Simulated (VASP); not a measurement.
# LaTe (Pm-3m) in VASP: a series of runs

The runs below take LaTe through single point, relaxation of cell and atoms, with r2SCAN.

All numbers are computed with VASP 6.6.1; they aren't measurements. Logs are shortened: lines on timing, memory, paths and dates and some standing lists are left out, and cuts for length are marked.

### Step 1. The crystal as given

The structure is cubic, space group Pm-3m (No. 221). Conventional cell: a = 3.785 Å, b = 3.785 Å, c = 3.785 Å, α = 90.00°, β = 90.00°, γ = 90.00°. La (site symmetry m-3m) is surrounded by 8 Te at 3.28 Å. Te (site symmetry m-3m) has 8 La at 3.28 Å as nearest neighbours.

The cell comes from a database or a generator and needn't be the stable form of this composition.

### Step 2. Single point, r2SCAN

POSCAR reads:

```
LaTe
1.0
    3.7847504506      0.0000000000      0.0000000000
    0.0000000000      3.7847504506      0.0000000000
    0.0000000000      0.0000000000      3.7847504506
La Te
1 1
Direct
    0.0000000000      0.0000000000      0.0000000000
    0.5000000000      0.5000000000      0.5000000000
```

INCAR.step1 reads:

```
SYSTEM = LaTe
ALGO     = Normal         ! electronic algorithm
EDIFF    = 1E-4           ! SCF threshold, eV
ENCUT    = 520            ! plane-wave cutoff, eV
GGA      = PE             ! functional
ISMEAR   = 1              ! smearing method
LASPH    = .True.         ! aspherical terms in the spheres
LCHARG   = .False.        ! write CHGCAR
LREAL    = .False.        ! projectors in reciprocal space
LWAVE    = .True.         ! write WAVECAR
NBANDS   = 16             ! bands
NELM     = 100            ! most SCF steps
PREC     = Accurate       ! precision mode
SIGMA    = 0.1            ! smearing width, eV
```

INCAR.step2 reads:

```
SYSTEM = LaTe
ALGO     = Normal         ! electronic algorithm
EDIFF    = 1E-6           ! SCF threshold, eV
ENCUT    = 520            ! plane-wave cutoff, eV
ISIF     = 2              ! what is computed and relaxed
ISMEAR   = 1              ! smearing method
ISTART   = 1            
LASPH    = .True.         ! aspherical terms in the spheres
LCHARG   = .False.        ! write CHGCAR
LMIXTAU  = .True.       
LREAL    = .False.        ! projectors in reciprocal space
LWAVE    = .False.        ! write WAVECAR
METAGGA  = R2SCAN         ! meta-GGA
NBANDS   = 16             ! bands
NELM     = 100            ! most SCF steps
PREC     = Accurate       ! precision mode
SIGMA    = 0.1            ! smearing width, eV
```

KPOINTS reads:

```
k-points
0
Gamma
  6 6 6
  0 0 0
```

Potentials or basis: VASP PAW PBE potentials, release 64 (La, Te).

On the command line:

```console
cat potpaw_PBE.64/La/POTCAR potpaw_PBE.64/Te/POTCAR > POTCAR
cp INCAR.step1 INCAR
mpirun -np 1 vasp_std > vasp.out
cp INCAR.step2 INCAR
mpirun -np 1 vasp_std > vasp.out
```

OUTCAR:

```text
SYSTEM = LaTe
   EDIFF = 1E-6
   ENCUT = 520
   ISIF = 2
   ISMEAR = 1
   ISTART = 1
   LASPH = .True.
   LREAL = .False.
   METAGGA = R2SCAN
   NELM = 100
   PREC = Accurate

 ion  position               nearest neighbor table
   1  0.000  0.000  0.000-   2 3.28   2 3.28   2 3.28   2 3.28   2 3.28   2 3.28   2 3.28   2 3.28

   2  0.500  0.500  0.500-   1 3.28   1 3.28   1 3.28   1 3.28   1 3.28   1 3.28   1 3.28   1 3.28

  LATTYP: Found a simple cubic cell.
 ALAT       =     3.7847504506

  Lattice vectors:

 A1 = (   3.7847504506,   0.0000000000,   0.0000000000)
 A2 = (   0.0000000000,   3.7847504506,   0.0000000000)
 A3 = (   0.0000000000,   0.0000000000,   3.7847504506)

Analysis of symmetry for initial positions (statically):
=====================================================================
 Subroutine PRICEL returns:
 Original cell was already a primitive cell.

 Routine SETGRP: Setting up the symmetry group for a
 simple cubic supercell.

 Subroutine GETGRP returns: Found 48 space group operations
 (whereof 48 operations were pure point group operations)
 out of a pool of 48 trial point group operations.

The static configuration has the point symmetry O_h .

Analysis of symmetry for dynamics (positions and initial velocities):
=====================================================================
 Subroutine PRICEL returns:
 Original cell was already a primitive cell.

 Routine SETGRP: Setting up the symmetry group for a
 simple cubic supercell.

 Subroutine GETGRP returns: Found 48 space group operations
 (whereof 48 operations were pure point group operations)
 out of a pool of 48 trial point group operations.

The dynamic configuration has the point symmetry O_h .

 Subroutine INISYM returns: Found 48 space group operations
 (whereof 48 operations are pure point group operations),
 and found     1 'primitive' translations

----------------------------------------------------------------------------------------

                                     Primitive cell

  volume of cell :      54.2140

  direct lattice vectors                    reciprocal lattice vectors
     3.784750451  0.000000000  0.000000000     0.264218213  0.000000000  0.000000000
     0.000000000  3.784750451  0.000000000     0.000000000  0.264218213  0.000000000
     0.000000000  0.000000000  3.784750451     0.000000000  0.000000000  0.264218213

  length of vectors
     3.784750451  3.784750451  3.784750451     0.264218213  0.264218213  0.264218213

  position of ions in fractional coordinates (direct lattice)
     0.000000000  0.000000000  0.000000000
     0.500000000  0.500000000  0.500000000

  ion indices of the primitive-cell ions
   primitive index   ion index
                 1           1
                 2           2

----------------------------------------------------------------------------------------

 KPOINTS: k-points

Automatic generation of k-mesh.
 Grid dimensions read from file:
 generate k-points for:    6    6    6

 Generating k-lattice:

  Cartesian coordinates                     Fractional coordinates (reciprocal lattice)
     0.044036369  0.000000000  0.000000000     0.166666667  0.000000000  0.000000000
     0.000000000  0.044036369  0.000000000     0.000000000  0.166666667  0.000000000
     0.000000000  0.000000000  0.044036369     0.000000000  0.000000000  0.166666667

  Length of vectors
     0.044036369  0.044036369  0.044036369

  Shift w.r.t. Gamma in fractional coordinates (k-lattice)
     0.000000000  0.000000000  0.000000000

 Subroutine IBZKPT returns following result:
 ===========================================

 Found     20 irreducible k-points:

 Following reciprocal coordinates:
            Coordinates               Weight
  0.000000  0.000000  0.000000      1.000000
  0.166667  0.000000  0.000000      6.000000
  0.333333  0.000000  0.000000      6.000000
  0.500000  0.000000  0.000000      3.000000
  0.166667  0.166667  0.000000     12.000000
  0.333333  0.166667  0.000000     24.000000
[... 12 lines left out ...]
  0.500000  0.500000  0.333333      6.000000
  0.500000  0.500000  0.500000      1.000000
   k-points           NKPTS =     20   k-points in BZ     NKDIM =     20   number of bands    NBANDS=     16
   number of dos      NEDOS =    301   number of ions     NIONS =      2
   total plane-waves  NPLWV =  21952
   dimension x,y,z NGX =    28 NGY =   28 NGZ =   28
   dimension x,y,z NGXF=    56 NGYF=   56 NGZF=   56
   ions per type =               1   1
   NGX,Y,Z   is equivalent  to a cutoff of  12.30, 12.30, 12.30 a.u.
   NGXF,Y,Z  is equivalent  to a cutoff of  24.60, 24.60, 24.60 a.u.
 SYSTEM =  LaTe
   PREC   = accura    normal or accurate (medium, high low for compatibility)
   ISTART =      1    job   : 0-new  1-cont  2-samecut
   ICHARG =      0    charge: 1-file 2-atom 10-const
   ISPIN  =      1    spin polarized calculation?
   LNONCOLLINEAR =      F non collinear calculations
   LSORBIT =      F    spin-orbit coupling
   LASPH  =      T    aspherical Exc in radial PAW
   ENCUT  =  520.0 eV  38.22 Ry    6.18 a.u.   7.04  7.04  7.04*2*pi/ulx,y,z
   NELM   =    100;   NELMIN=  2; NELMDL=  0     # of ELM steps
   EDIFF  = 0.1E-05   stopping-criterion for ELM
   LREAL  =      F    real-space projection
   EDIFFG = 0.1E-04   stopping-criterion for IOM
   NSW    =      0    number of steps for IOM
   IBRION =     -1    ionic relax: 0-MD 1-quasi-New 2-CG
   NFREE  =      0    steps in history (QN), initial steepest desc. (CG)
   ISIF   =      2    stress and relaxation
   ISYM   =      2    0-nonsym 1-usesym 2-fastsym
   POTIM  = 0.5000    time-step for ionic-motion
   TEBEG  =    0.0;   TEEND  =   0.0 temperature during run
   PSTRESS=    0.0 pullay stress
   NELECT =      17.0000    total number of electrons
   NUPDOWN=      -1.0000    fix difference up-down
   EMIN   =  10.00;   EMAX   =-10.00  energy-range for DOS
   EFERMI =   0.00;   METHOD = LEGACY
   ISMEAR =     1;   SIGMA  =   0.10  broadening in eV -4-tet -1-fermi 0-gaus
   EFERMI_NEDOS =   21; number of points for ismear=-14 and -15
   IALGO  =     38    algorithm
   IMIX   =      4    mixing-type and parameters
     AMIX     =   0.40;   BMIX     =  1.00
     AMIX_MAG =   1.60;   BMIX_MAG =  1.00
  volume/ion in A,a.u.               =      27.11       182.93
  Fermi-wavevector in a.u.,A,eV,Ry     =   1.112211  2.101774 16.830591  1.237014
  Thomas-Fermi vector in A             =   2.248783
   LORBIT       =      0    0 simple, 1 ext, 2 COOP (PROOUT), +10 PAW based schemes
   METAGGA = R2SCAN    functional components
   LHFCALC =     F    Hartree Fock is set to
   AEXX    =    0.0000 exact exchange contribution
   IVDW    =     0    specifies the selected vdW correction
   LEPSILON=     F    determine dielectric tensor
   LRPA    =     F    only Hartree local field effects (RPA)
 non-spin polarized calculation
 Methfessel and Paxton  Order N= 1 SIGMA  =   0.10
  energy-cutoff  :      520.00
  volume of cell :       54.21
 maximum number of plane-waves:      1492
   NGX = 15   NGY = 15   NGZ = 15

 number of electron      17.0000001 magnetization

 Free energy of the ion-electron system (eV)
  ---------------------------------------------------
  ext. energy  EPLUGINS =         0.00000000
  ---------------------------------------------------
  free energy    TOTEN  =       -58.28697151 eV

  energy without entropy =      -58.28807252  energy(sigma->0) =      -58.28733851

 E-fermi :  10.7516     XC(G=0): -11.1082

 val. band max:       10.6823004214   @ k =   0.5000   0.5000   0.1667
 cond. band min:      10.7882728031   @ k =   0.3333   0.1667   0.1667
 fundamental gap:      0.1059723817
 Fermi energy:        10.7516362664

 k-point     1 :       0.0000    0.0000    0.0000
  band No.  band energies     occupation
      1     -23.6226      2.00000
      2      -6.6943      2.00000
      3      -6.6943      2.00000
      4      -6.6943      2.00000
      5      -2.6037      2.00000
      6       9.0129      2.00000
[... 8 lines left out ...]
     15      13.4141      0.00000
     16      13.4141      0.00000

 k-point     2 :       0.1667    0.0000    0.0000
  band No.  band energies     occupation
      1     -23.6045      2.00000
      2      -7.0116      2.00000
      3      -6.6662      2.00000
      4      -6.6662      2.00000
      5      -2.2053      2.00000
      6       7.2788      2.00000
[... 8 lines left out ...]
     15      13.1966      0.00000
     16      13.1966      0.00000

 k-point     3 :       0.3333    0.0000    0.0000
  band No.  band energies     occupation
      1     -23.5679      2.00000
      2      -7.5445      2.00000
      3      -6.6090      2.00000
      4      -6.6090      2.00000
      5      -1.4056      2.00000
      6       5.3941      2.00000
[... 8 lines left out ...]
     15      13.1017      0.00000
     16      13.1017      0.00000

 k-point     4 :       0.5000    0.0000    0.0000
  band No.  band energies     occupation
      1     -23.5493      2.00000
      2      -7.7776      2.00000
      3      -6.5799      2.00000
      4      -6.5799      2.00000
      5      -0.9543      2.00000
      6       4.5440      2.00000
[... 8 lines left out ...]
     15      13.0992      0.00000
     16      13.0992      0.00000

 k-point     5 :       0.1667    0.1667    0.0000
  band No.  band energies     occupation
      1     -23.5867      2.00000
      2      -7.0363      2.00000
      3      -6.8796      2.00000
      4      -6.6404      2.00000
      5      -1.9199      2.00000
      6       7.0213      2.00000
[... 8 lines left out ...]
     15      13.0843      0.00000
     16      13.1930      0.00000

 k-point     6 :       0.3333    0.1667    0.0000
  band No.  band energies     occupation
      1     -23.5507      2.00000
      2      -7.4715      2.00000
      3      -6.8445      2.00000
      4      -6.5882      2.00000
      5      -1.3713      2.00000
      6       5.6257      2.00000
[... 8 lines left out ...]
     15      13.0286      0.00000
     16      13.1216      0.00000
[... 191 lines left out ...]
 k-point    17 :       0.3333    0.3333    0.3333
  band No.  band energies     occupation
      1     -23.4676      2.00000
      2      -7.2077      2.00000
      3      -7.1017      2.00000
      4      -7.1017      2.00000
      5      -1.1042      2.00000
      6       5.6989      2.00000
[... 8 lines left out ...]
     15      13.0929      0.00000
     16      13.2382      0.00000

 k-point    18 :       0.5000    0.3333    0.3333
  band No.  band energies     occupation
      1     -23.4512      2.00000
      2      -7.3175      2.00000
      3      -7.1070      2.00000
      4      -7.0576      2.00000
      5      -1.0139      2.00000
      6       5.3759      2.00000
[... 8 lines left out ...]
     15      13.0974      0.00000
     16      13.3889      0.00000

 k-point    19 :       0.5000    0.5000    0.3333
  band No.  band energies     occupation
      1     -23.4352      2.00000
      2      -7.2538      2.00000
      3      -7.2538      2.00000
      4      -7.0399      2.00000
      5      -0.8738      2.00000
      6       5.2016      2.00000
[... 8 lines left out ...]
     15      13.0838      0.00000
     16      13.6731      0.00000

 k-point    20 :       0.5000    0.5000    0.5000
  band No.  band energies     occupation
      1     -23.4196      2.00000
      2      -7.2048      2.00000
      3      -7.2048      2.00000
      4      -7.2048      2.00000
      5      -0.5680      2.00000
      6       4.8402      2.00000
[... 8 lines left out ...]
     15      13.0840      0.00000
     16      15.6997      0.00000

------------------------ aborting loop because EDIFF is reached ----------------------------------------

  FORCE on cell =-STRESS in cart. coord.  units (eV):
  Direction    XX          YY          ZZ          XY          YZ          ZX
  --------------------------------------------------------------------------------------
  -------------------------------------------------------------------------------------
  Total        3.3517151      3.3517151      3.3517151      0.0000000      0.0000000     -0.0000000
  in kB       99.0526117     99.0526117     99.0526117      0.0000000      0.0000000     -0.0000000
  external PRESSURE =      99.0526117 kB  Pullay stress =       0.0000000 kB

 VOLUME and BASIS-vectors are now :
 -----------------------------------------------------------------------------
  energy-cutoff  :      520.00
  volume of cell :       54.21
      direct lattice vectors                 reciprocal lattice vectors
     3.784750451  0.000000000  0.000000000     0.264218213  0.000000000  0.000000000
     0.000000000  3.784750451  0.000000000     0.000000000  0.264218213  0.000000000
     0.000000000  0.000000000  3.784750451     0.000000000  0.000000000  0.264218213

 POSITION                                       TOTAL-FORCE (eV/Angst)
 -----------------------------------------------------------------------------------
      0.00000      0.00000      0.00000         0.000000      0.000000      0.000000
      1.89238      1.89238      1.89238         0.000000      0.000000      0.000000
 -----------------------------------------------------------------------------------
    total drift:                               -0.000000     -0.000000      0.000000

  FREE ENERGIE OF THE ION-ELECTRON SYSTEM (eV)
  ---------------------------------------------------
  free  energy   TOTEN  =       -58.2869715056 eV

  energy  without entropy=      -58.2880725179  energy(sigma->0) =      -58.28733851
```

It took 43 s on 1 thread of AMD EPYC 9R45 (Zen 5), shared host; peak memory 0.16 GiB.

What came out:

* Free energy: -58.2870 eV
* Pressure: 9.9 GPa
* Band gap on the k mesh: none (metal or under the smearing width)

Caveat: the PAW data sets were made with another functional, which shifts forces and pressure a little. Spin-orbit coupling is left out, which matters for the levels of La, Te.

[end of part 1 of 2]
